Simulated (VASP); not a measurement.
# A VASP study of KCeS2 (PBEsol + U): structure first, properties next

Aim: relax KCeS2 with PBEsol + U, compute its properties on that cell and hold them against experiment. The steps: full relaxation (PBEsol + U), second relaxation, density, ELF and potential (PBEsol + U), bands along the symmetry lines (PBEsol + U), total and projected DOS (PBEsol + U), zone-centre phonons (PBEsol + U), volume scan with PBEsol + U and fit for PBEsol + U. The start is a computed cell from the Materials Project.

Method: PBEsol, DFT+U (Ce f 6 eV), spin-polarised from a ferromagnetic start (one magnetic atom a cell); plane waves and PAW (K_sv, Ce, S), in the first sound run; inputs show where later runs differ, in VASP 6.6.1.

**Measured values to reproduce.**

“Long-range magnetic order in the tilde S=1/2 triangular lattice antiferromagnet KCeS2” (2020, arxiv:2005.06300) reports for KCeS2, alpha-NaFeO2 type delafossite, by single-crystal X-ray diffraction (small isolated crystal from carbonate melt sulfidation, 100 K): lattice constant a (a, hexagonal setting) 4.2225 ± 0.0002 Å; lattice constant c (c, hexagonal setting) 21.806 ± 0.001 Å.

## Step 1: Starting point

Before any relaxation, the start is as follows. Symmetry: R-3m, No. 166, trigonal system. The conventional cell has a = 4.236 Å, b = 4.236 Å, c = 21.975 Å, α = 90.00°, β = 90.00°, γ = 120.00°. K has 6 S at 3.25 Å nearest. Ce has 6 S at 2.88 Å nearest. S has 3 Ce at 2.88 Å and 3 K at 3.25 Å nearest. Farther neighbours and most contacts between anions are not listed.

Coordinates:

```
K Ce S
1.0
     2.11792    1.22278    7.32508
    -2.11792    1.22278    7.32508
     0.00000   -2.44556    7.32508
K Ce S
1 1 2
Direct
  0.50000 0.50000 0.50000
  0.00000 0.00000 0.00000
  0.26388 0.26388 0.26388
  0.73612 0.73612 0.73612
```

## Step 2: Full relaxation (PBEsol + U)

Properties are meant for the cell that this level of theory prefers, so cell and atoms are relaxed first (ISIF = 3) until forces and stress are small; EDIFFG sets the threshold. PBEsol restores the gradient expansion of exchange and is tuned for the cells of solids. A Hubbard U penalises fractional filling of the localised shell, which semilocal functionals favour.

Input file INCAR:

```
SYSTEM = KCeS2
PREC = Accurate
ENCUT = 400
EDIFF = 1E-06
NELM = 150
ISMEAR = 0
SIGMA = 0.05
LREAL = .FALSE.
ALGO = Normal
GGA = PS
NBANDS = 24
ISPIN = 2
MAGMOM = 0 1 0 0
LDAU = .TRUE.
LDAUTYPE = 2
LDAUL = -1 3 -1
LDAUU = 0 6 0
LDAUJ = 0 0 0
LDAUPRINT = 1
LASPH = .TRUE.
LMAXMIX = 6
AMIX = 0.2
BMIX = 1E-04
AMIX_MAG = 0.8
BMIX_MAG = 1E-04
LORBIT = 11
LWAVE = .FALSE.
LCHARG = .FALSE.
KPAR = 4
IBRION = 2
NSW = 60
ISIF = 3
EDIFFG = -0.01
```

Input file POSCAR:

```
KCeS2
1.0
    2.1179186841      1.2227809224      7.3250765712
   -2.1179186841      1.2227809224      7.3250765712
    0.0000000000     -2.4455618448      7.3250765712
K Ce S
1 1 2
Direct
    0.5000000000      0.5000000000      0.5000000000
    0.0000000000      0.0000000000      0.0000000000
    0.2638819200      0.2638819200      0.2638819200
    0.7361180800      0.7361180800      0.7361180800
```

Input file KPOINTS:

```
Automatic mesh
0
Gamma
6 6 6
0 0 0
```

Potentials, in the order of the species: K_sv, Ce and S (PBE family, release 64).

The run is started by

```sh
$ mpirun -np 4 vasp_std
```

Output:

```text
[banner, memory and clock lines left out]
running    4 mpi-ranks, on    1 nodes
 distrk:  each k-point on    1 cores,    4 groups
 distr:  one band on    1 cores,    1 groups

 POSCAR found type information on POSCAR K CeS
 POSCAR found :  3 types and       4 ions
|                                                                             |
|               ----> ADVICE to this user running VASP <----                  |
|                                                                             |
|     You enforced a specific xc type in the INCAR file but a different       |
|     [... a line on the potential file left out ...]
|     I HOPE YOU KNOW WHAT YOU ARE DOING!                                     |
|                                                                             |

 LDA part: xc-table for (Slater+PW92), standard interpolation
 POSCAR, INCAR and KPOINTS ok, starting setup
 FFT: planning ... GRIDC
 FFT: planning ... GRID_SOFT
 FFT: planning ... GRID
 WAVECAR not read
 entering main loop
       N       E                     dE             d eps       ncg     rms          rms(c)
DAV:   1     0.297344706510E+03    0.29734E+03   -0.11570E+04  3072   0.113E+03
DAV:   2     0.205606724468E+02   -0.27678E+03   -0.25582E+03  3856   0.273E+02
DAV:   3    -0.204750696077E+02   -0.41036E+02   -0.40344E+02  4120   0.120E+02
DAV:   4    -0.228902985137E+02   -0.24152E+01   -0.23948E+01  5136   0.249E+01
DAV:   5    -0.230310735990E+02   -0.14078E+00   -0.14062E+00  4736   0.601E+00    0.112E+01
DAV:   6    -0.208633206679E+02    0.21678E+01   -0.70275E+00  4344   0.126E+01    0.687E+00
DAV:   7    -0.209908673679E+02   -0.12755E+00   -0.13969E+00  5160   0.515E+00    0.627E+00
DAV:   8    -0.217793093022E+02   -0.78844E+00   -0.50534E+00  4568   0.677E+00    0.535E+00
DAV:   9    -0.224732486561E+02   -0.69394E+00   -0.50878E-01  5152   0.479E+00    0.378E+00
DAV:  10    -0.225401684245E+02   -0.66920E-01   -0.48780E-01  5120   0.523E+00    0.209E+00
DAV:  11    -0.228691317804E+02   -0.32896E+00   -0.84291E-02  5096   0.272E+00    0.959E-01
DAV:  12    -0.228778243909E+02   -0.86926E-02   -0.18408E-02  4800   0.967E-01    0.528E-01
DAV:  13    -0.228716671112E+02    0.61573E-02   -0.28371E-02  4344   0.122E+00    0.216E-01
DAV:  14    -0.228747801457E+02   -0.31130E-02   -0.23241E-03  4976   0.385E-01    0.128E-01
DAV:  15    -0.228755567711E+02   -0.77663E-03   -0.10015E-03  4984   0.205E-01    0.850E-02
DAV:  16    -0.228759515911E+02   -0.39482E-03   -0.32158E-04  5096   0.143E-01    0.470E-02
DAV:  17    -0.228762367999E+02   -0.28521E-03   -0.24589E-04  5056   0.133E-01    0.271E-02
DAV:  18    -0.228762911552E+02   -0.54355E-04   -0.71883E-05  5008   0.555E-02    0.240E-02
DAV:  19    -0.228763429374E+02   -0.51782E-04   -0.29935E-05  4576   0.411E-02    0.214E-02
DAV:  20    -0.228764637949E+02   -0.12086E-03   -0.41293E-04  4856   0.160E-01    0.168E-02
DAV:  21    -0.228765038471E+02   -0.40052E-04   -0.18496E-04  5032   0.951E-02    0.154E-02
DAV:  22    -0.228765387004E+02   -0.34853E-04   -0.65246E-05  4840   0.639E-02    0.772E-03
DAV:  23    -0.228765488725E+02   -0.10172E-04   -0.26467E-05  4576   0.382E-02    0.362E-03
DAV:  24    -0.228765512191E+02   -0.23467E-05   -0.34014E-06  3776   0.138E-02    0.165E-03
DAV:  25    -0.228765515698E+02   -0.35069E-06   -0.38311E-07  3280   0.616E-03
   1 F= -.22876552E+02 E0= -.22876552E+02  d E =-.228766E+02  mag=     1.0000
 curvature:   0.00 expect dE= 0.000E+00 dE for cont linesearch  0.000E+00
 trial: gam= 0.00000 g(F)=  0.324E-04 g(S)=  0.121E-01 ort = 0.000E+00 (trialstep = 0.100E+01)
 search vector abs. value=  0.121E-01
 bond charge predicted
       N       E                     dE             d eps       ncg     rms          rms(c)
DAV:   1    -0.229613918650E+02   -0.84841E-01   -0.21882E+00  4288   0.113E+01    0.195E+00
DAV:   2    -0.229247919028E+02    0.36600E-01   -0.15028E-01  5712   0.303E+00    0.131E+00
DAV:   3    -0.228807160897E+02    0.44076E-01   -0.11010E-01  4440   0.263E+00    0.481E-01
DAV:   4    -0.228803702745E+02    0.34582E-03   -0.16057E-02  5504   0.733E-01    0.335E-01
DAV:   5    -0.228804671424E+02   -0.96868E-04   -0.29224E-03  5888   0.225E-01    0.231E-01
DAV:   6    -0.228806580670E+02   -0.19092E-03   -0.16557E-03  6024   0.170E-01    0.932E-02
DAV:   7    -0.228808261865E+02   -0.16812E-03   -0.82799E-04  6096   0.134E-01    0.574E-02
DAV:   8    -0.228808394400E+02   -0.13253E-04   -0.11204E-04  4320   0.510E-02    0.378E-02
DAV:   9    -0.228808469318E+02   -0.74919E-05   -0.35837E-05  5568   0.297E-02    0.134E-02
DAV:  10    -0.228808496529E+02   -0.27210E-05   -0.48235E-06  4192   0.116E-02    0.694E-03
DAV:  11    -0.228808505000E+02   -0.84719E-06   -0.27928E-06  3608   0.860E-03
   2 F= -.22880851E+02 E0= -.22880851E+02  d E =-.429893E-02  mag=     1.0000
[...]
3 F= -.22881273E+02 E0= -.22881273E+02  d E =-.472154E-02  mag=     1.0000
[...]
4 F= -.22882157E+02 E0= -.22882157E+02  d E =-.883740E-03  mag=     1.0000
 ZBRENT: can't locate minimum, use default step
 trial-energy change:   -0.000884  1 .order   -0.000892   -0.001015   -0.000769
 step:   3.8187(harm=  3.9389)  dis= 0.01924  next Energy=   -22.883367 (dE=-0.209E-02)
 bond charge predicted
       N       E                     dE             d eps       ncg     rms          rms(c)
DAV:   1    -0.228864256089E+02   -0.42692E-02   -0.63195E-01  4504   0.494E+00    0.585E-01
DAV:   2    -0.228857385206E+02    0.68709E-03   -0.34698E-02  4056   0.128E+00    0.284E-01
DAV:   3    -0.228841177272E+02    0.16208E-02   -0.36219E-03  5456   0.437E-01    0.193E-01
DAV:   4    -0.228833089472E+02    0.80878E-03   -0.21562E-03  5544   0.329E-01    0.103E-01
DAV:   5    -0.228832597362E+02    0.49211E-04   -0.24603E-04  5296   0.845E-02    0.843E-02
DAV:   6    -0.228832663977E+02   -0.66615E-05   -0.12399E-04  6104   0.580E-02    0.509E-02
DAV:   7    -0.228832824038E+02   -0.16006E-04   -0.35150E-05  5744   0.299E-02    0.152E-02
DAV:   8    -0.228832854813E+02   -0.30775E-05   -0.67367E-06  5200   0.109E-02    0.993E-03
DAV:   9    -0.228832867880E+02   -0.13067E-05   -0.17233E-06  4040   0.837E-03    0.608E-03
DAV:  10    -0.228832880402E+02   -0.12523E-05   -0.17627E-06  3656   0.920E-03    0.153E-03
DAV:  11    -0.228832881845E+02   -0.14424E-06   -0.42797E-07  2496   0.598E-03
   5 F= -.22883288E+02 E0= -.22883288E+02  d E =-.201507E-02  mag=     1.0000
 curvature:  -2.15 expect dE=-0.882E-05 dE for cont linesearch -0.403E-07
 trial: gam=-0.00531 g(F)=  0.640E-08 g(S)=  0.410E-05 ort =-0.467E-05 (trialstep = 0.153E+01)
 search vector abs. value=  0.419E-05
 reached required accuracy - stopping structural energy minimisation
```

The job ended after 10 min (4 MPI ranks of AMD EPYC 7R43, shared host; peak memory 2.1 GiB; 41 min of CPU time).

The logs omit lines about the potential files and the build; timing stands in the text.

OUTCAR, selected parts (step 2):

```text
ion  position               nearest neighbor table
   1  0.500  0.500  0.500-   3 3.25   3 3.25   4 3.25   4 3.25   3 3.25   4 3.25
   2  0.000  0.000  0.000-   4 2.88   4 2.88   3 2.88   3 2.88   4 2.88   3 2.88
   3  0.264  0.264  0.264-   2 2.88   2 2.88   2 2.88   1 3.25   1 3.25   1 3.25
   4  0.736  0.736  0.736-   2 2.88   2 2.88   2 2.88   1 3.25   1 3.25   1 3.25

  LATTYP: Found a trigonal (rhomboedric) cell.
 ALAT       =     7.7225332314
 COS(alpha) =     0.8495718940

 Subroutine GETGRP returns: Found 12 space group operations
 (whereof 12 operations were pure point group operations)

The static configuration has the point symmetry D_3d.

 Found     32 irreducible k-points:

   k-points           NKPTS =     32   k-points in BZ     NKDIM =     32   number of bands    NBANDS=     24

   dimension x,y,z NGX =    50 NGY =   50 NGZ =   50
   dimension x,y,z NGXF=   100 NGYF=  100 NGZF=  100

   ENCUT  =  400.0 eV  29.40 Ry    5.42 a.u.  12.59 12.59 12.59*2*pi/ulx,y,z

   NELECT =      33.0000    total number of electrons

 k-points in reciprocal lattice and weights: Automatic mesh
   0.00000000  0.00000000  0.00000000       0.005
   0.16666667  0.00000000  0.00000000       0.028
   0.33333333  0.00000000 -0.00000000       0.028
   0.50000000 -0.00000000 -0.00000000       0.014
   0.16666667  0.16666667  0.00000000       0.028
   0.33333333  0.16666667 -0.00000000       0.056
   0.50000000  0.16666667 -0.00000000       0.056
  -0.33333333  0.16666667  0.00000000       0.056
  -0.16666667  0.16666667  0.00000000       0.028
[...]
-0.33333333  0.50000000  0.33333333       0.028
   0.50000000  0.50000000  0.50000000       0.005

atom =   2  type =  2  l = 3

 onsite density matrix

spin component  1

  0.4308  0.0000  0.0000  0.4772  0.0000  0.0000 -0.0000
  0.0000  0.0120 -0.0000 -0.0000  0.0029 -0.0000  0.0000
  0.0000 -0.0000  0.0048  0.0000  0.0000  0.0029 -0.0000
  0.4772 -0.0000  0.0000  0.5713 -0.0000  0.0000 -0.0000
  0.0000  0.0029  0.0000 -0.0000  0.0048  0.0000  0.0000
  0.0000 -0.0000  0.0029  0.0000  0.0000  0.0120 -0.0000
 -0.0000  0.0000 -0.0000 -0.0000  0.0000 -0.0000  0.0047

spin component  2

  0.0094  0.0000  0.0000 -0.0077  0.0000 -0.0000 -0.0000
  0.0000  0.0103 -0.0000 -0.0000  0.0024 -0.0000  0.0000
  0.0000 -0.0000  0.0044 -0.0000 -0.0000  0.0024  0.0000
 -0.0077 -0.0000 -0.0000  0.0066 -0.0000  0.0000 -0.0000
  0.0000  0.0024 -0.0000 -0.0000  0.0044  0.0000  0.0000
 -0.0000 -0.0000  0.0024  0.0000  0.0000  0.0103 -0.0000
 -0.0000  0.0000  0.0000 -0.0000  0.0000 -0.0000  0.0044

 occupancies and eigenvectors

  o =  0.0001  v =  0.0000  0.0000  0.0000  0.0000  0.0000  0.0000  0.0000 -0.6400  0.0000  0.0000 -0.7683 -0.0000  0.0000 -0.0000      0.0000  0.0000  0.0000  0.0000  0.0000  0.0000  0.0000  0.0000  0.0000  0.0000  0.0000  0.0000  0.0000  0.0000
  o =  0.0035  v =  0.0000  0.0000  0.0000  0.0000  0.0000  0.0000  0.0000 -0.0000 -0.3350  0.0000 -0.0000  0.9422 -0.0000 -0.0000      0.0000  0.0000  0.0000  0.0000  0.0000  0.0000  0.0000  0.0000  0.0000  0.0000  0.0000  0.0000  0.0000  0.0000
  o =  0.0035  v =  0.0000  0.0000  0.0000  0.0000  0.0000  0.0000  0.0000  0.0000 -0.0000 -0.9422 -0.0000  0.0000  0.3350 -0.0000      0.0000  0.0000  0.0000  0.0000  0.0000  0.0000  0.0000  0.0000  0.0000  0.0000  0.0000  0.0000  0.0000  0.0000
  o =  0.0037  v = -0.0000  0.3363 -0.0000  0.0000 -0.9418  0.0000  0.0000  0.0000  0.0000  0.0000  0.0000  0.0000  0.0000  0.0000      0.0000  0.0000  0.0000  0.0000  0.0000  0.0000  0.0000  0.0000  0.0000  0.0000  0.0000  0.0000  0.0000  0.0000
  o =  0.0037  v = -0.0000  0.0000  0.9418  0.0000 -0.0000 -0.3363  0.0000  0.0000  0.0000  0.0000  0.0000  0.0000  0.0000  0.0000      0.0000  0.0000  0.0000  0.0000  0.0000  0.0000  0.0000  0.0000  0.0000  0.0000  0.0000  0.0000  0.0000  0.0000
  o =  0.0044  v =  0.0000  0.0000  0.0000  0.0000  0.0000  0.0000  0.0000  0.0000  0.0000 -0.0000  0.0000 -0.0000  0.0000 -1.0000      0.0000  0.0000  0.0000  0.0000  0.0000  0.0000  0.0000  0.0000  0.0000  0.0000  0.0000  0.0000  0.0000  0.0000
  o =  0.0047  v = -0.0000 -0.0000  0.0000  0.0000  0.0000  0.0000  1.0000  0.0000  0.0000  0.0000  0.0000  0.0000  0.0000  0.0000      0.0000  0.0000  0.0000  0.0000  0.0000  0.0000  0.0000  0.0000  0.0000  0.0000  0.0000  0.0000  0.0000  0.0000
  o =  0.0112  v =  0.0000  0.0000  0.0000  0.0000  0.0000  0.0000  0.0000  0.0000  0.9422  0.0000  0.0000  0.3350  0.0000  0.0000      0.0000  0.0000  0.0000  0.0000  0.0000  0.0000  0.0000  0.0000  0.0000  0.0000  0.0000  0.0000  0.0000  0.0000
  o =  0.0112  v =  0.0000  0.0000  0.0000  0.0000  0.0000  0.0000  0.0000 -0.0000  0.0000 -0.3350  0.0000  0.0000 -0.9422  0.0000      0.0000  0.0000  0.0000  0.0000  0.0000  0.0000  0.0000  0.0000  0.0000  0.0000  0.0000  0.0000  0.0000  0.0000
  o =  0.0130  v =  0.0000 -0.9418  0.0000 -0.0000 -0.3363  0.0001 -0.0000  0.0000  0.0000  0.0000  0.0000  0.0000  0.0000  0.0000      0.0000  0.0000  0.0000  0.0000  0.0000  0.0000  0.0000  0.0000  0.0000  0.0000  0.0000  0.0000  0.0000  0.0000
  o =  0.0130  v =  0.0000  0.0001  0.3363 -0.0000  0.0000  0.9418  0.0000  0.0000  0.0000  0.0000  0.0000  0.0000  0.0000  0.0000      0.0000  0.0000  0.0000  0.0000  0.0000  0.0000  0.0000  0.0000  0.0000  0.0000  0.0000  0.0000  0.0000  0.0000
  o =  0.0158  v =  0.0000  0.0000  0.0000  0.0000  0.0000  0.0000  0.0000 -0.7683 -0.0000  0.0000  0.6400 -0.0000  0.0000 -0.0000      0.0000  0.0000  0.0000  0.0000  0.0000  0.0000  0.0000  0.0000  0.0000  0.0000  0.0000  0.0000  0.0000  0.0000
  o =  0.0187  v = -0.7569 -0.0000  0.0000  0.6536 -0.0000  0.0000 -0.0000  0.0000  0.0000  0.0000  0.0000  0.0000  0.0000  0.0000      0.0000  0.0000  0.0000  0.0000  0.0000  0.0000  0.0000  0.0000  0.0000  0.0000  0.0000  0.0000  0.0000  0.0000
  o =  0.9834  v = -0.6536  0.0000 -0.0000 -0.7569  0.0000 -0.0000  0.0000  0.0000  0.0000  0.0000  0.0000  0.0000  0.0000  0.0000      0.0000  0.0000  0.0000  0.0000  0.0000  0.0000  0.0000  0.0000  0.0000  0.0000  0.0000  0.0000  0.0000  0.0000

 average (electrostatic) potential at core
       1 -33.3008       2 -79.6148       3 -87.0540       4 -87.0540

 E-fermi :   2.5146

 spin component 1
 k-point     1 :       0.0000    0.0000    0.0000
  band No.  band energies     occupation
    ...
     13       0.7209      1.00000
     14       1.2597      1.00000
     15       2.1035      1.00000
     16       2.2949      1.00000
     17       2.2949      1.00000
     18       5.7268      0.00000
     19       5.7268      0.00000
     20       6.2146      0.00000
     21       6.2517      0.00000
     22       7.3636      0.00000
    ...

 k-point     2 :       0.1667    0.0000    0.0000
  band No.  band energies     occupation
    ...
     13       0.8387      1.00000
     14       1.2885      1.00000
     15       1.5298      1.00000
     16       2.0913      1.00000
     17       2.1550      1.00000
     18       5.5334      0.00000
     19       6.1385      0.00000
     20       6.3851      0.00000
     21       6.8364      0.00000
     22       7.0823      0.00000
    ...

 k-point     3 :       0.3333    0.0000   -0.0000
  band No.  band energies     occupation
    ...
     13       0.9776      1.00000
     14       1.1132      1.00000
     15       1.3515      1.00000
     16       1.8872      1.00000
     17       1.8978      1.00000
     18       5.1936      0.00000
     19       6.6567      0.00000
     20       6.8183      0.00000
     21       6.8668      0.00000
     22       7.3317      0.00000
    ...

 k-point     4 :       0.5000   -0.0000   -0.0000
  band No.  band energies     occupation
    ...
     13       1.0360      1.00000
     14       1.0381      1.00000
     15       1.3522      1.00000
     16       1.6168      1.00000
     17       1.8836      1.00000
     18       5.0445      0.00000
     19       6.8174      0.00000
     20       6.9910      0.00000
     21       7.1883      0.00000
     22       7.3467      0.00000
    ...

 k-point     5 :       0.1667    0.1667    0.0000
  band No.  band energies     occupation
    ...
     13       0.8623      1.00000
     14       1.2898      1.00000
     15       1.5029      1.00000
     16       2.0482      1.00000
     17       2.1218      1.00000
     18       5.5489      0.00000
     19       6.1094      0.00000
     20       6.3373      0.00000
     21       7.0136      0.00000
     22       7.0584      0.00000
    ...

 k-point     6 :       0.3333    0.1667   -0.0000
  band No.  band energies     occupation
    ...
     13       0.7911      1.00000
     14       1.3016      1.00000
     15       1.3357      1.00000
     16       1.6220      1.00000
     17       2.0740      1.00000
     18       5.6981      0.00000
     19       5.8574      0.00000
     20       6.8430      0.00000
     21       6.9794      0.00000
     22       7.2360      0.00000
    ...

  Total        0.0127747      0.0127747     -0.0037366     -0.0000000     -0.0000000      0.0000000
  in kB        0.1838575      0.1838575     -0.0537791     -0.0000000     -0.0000000      0.0000000
  external PRESSURE =       0.1046453 kB  Pullay stress =       0.0000000 kB

  energy-cutoff  :      400.00
  volume of cell :      111.32
      direct lattice vectors                 reciprocal lattice vectors
     2.104294822  1.214915182  7.257289598     0.237609291  0.137183788  0.045930830
    -2.104294822  1.214915182  7.257289598    -0.237609291  0.137183788  0.045930830
     0.000000000 -2.429830364  7.257289598     0.000000000 -0.274367576  0.045930830

 POSITION                                       TOTAL-FORCE (eV/Angst)
 -----------------------------------------------------------------------------------
      0.00000      0.00000     10.88593        -0.000000     -0.000000     -0.000000
      0.00000      0.00000      0.00000         0.000000     -0.000000     -0.000000
      0.00000      0.00000      5.72535         0.000000     -0.000000      0.000258
      0.00000      0.00000     16.04652        -0.000000      0.000000     -0.000258
 -----------------------------------------------------------------------------------
    total drift:                               -0.000000     -0.000000     -0.000000

  FREE ENERGIE OF THE ION-ELECTRON SYSTEM (eV)
  ---------------------------------------------------
  free  energy   TOTEN  =       -22.8832881845 eV

  energy  without entropy=      -22.8832881845  energy(sigma->0) =      -22.88328818

 reached required accuracy - stopping structural energy minimisation

 total charge
# of ion       s       p       d       f       tot
--------------------------------------------------
    1        1.959   5.568   0.034   0.000   7.561
    2        2.015   5.735   0.663   1.086   9.499
    3        1.319   2.423   0.000   0.000   3.743
    4        1.319   2.423   0.000   0.000   3.743
--------------------------------------------------
tot          6.613  16.150   0.697   1.086  24.546

 magnetization (x)
# of ion       s       p       d       f       tot
--------------------------------------------------
    1       -0.000  -0.000  -0.000   0.000  -0.000
    2       -0.002  -0.005   0.010   0.989   0.992
    3       -0.001  -0.009   0.000   0.000  -0.010
    4       -0.001  -0.009   0.000   0.000  -0.010
--------------------------------------------------
tot         -0.004  -0.023   0.010   0.989   0.973

[... 6 further parts left out ...]
```

The cell holds one magnetic atom, so no antiferromagnetic order fits into it. Experiment finds antiferromagnetic order in this phase (below 0.38 K, arxiv:2005.06300), so this ferromagnetic run describes another state. The gap is read on the k-mesh alone, so it is an upper bound where the band edges lie off the mesh. Direct gaps are counted within one spin. DFT+U on an f shell has many metastable occupations, and no search among them was made. The valence top and the conduction bottom belong to opposite spins. The PAW data sets were made with PBE, which is usual practice but a small mismatch for other functionals. The run keeps the 12 symmetry operations of its start, so it cannot find a distortion of lower symmetry.

(Continued in part 2 of 8.)

[Lines on the potential files, build, host, timing and source positions are cut from VASP's logs without a mark.]

[Logs are printed without paths, hosts, clocks, repeated set-up lines and the standing remarks that a program may print on its own settings, such as how far it seeks lower states.]

[Hosts, paths, dates, database ids (printed as entryN), source tags and the programs' standing remarks are cut or masked in the printed files.]

[A measured line is paired with the nearest computed mode of its activity, which favours agreement.]

[In band tables of VASP the shares of atoms and orbitals are scaled to a sum of 1 inside the atoms' spheres.]
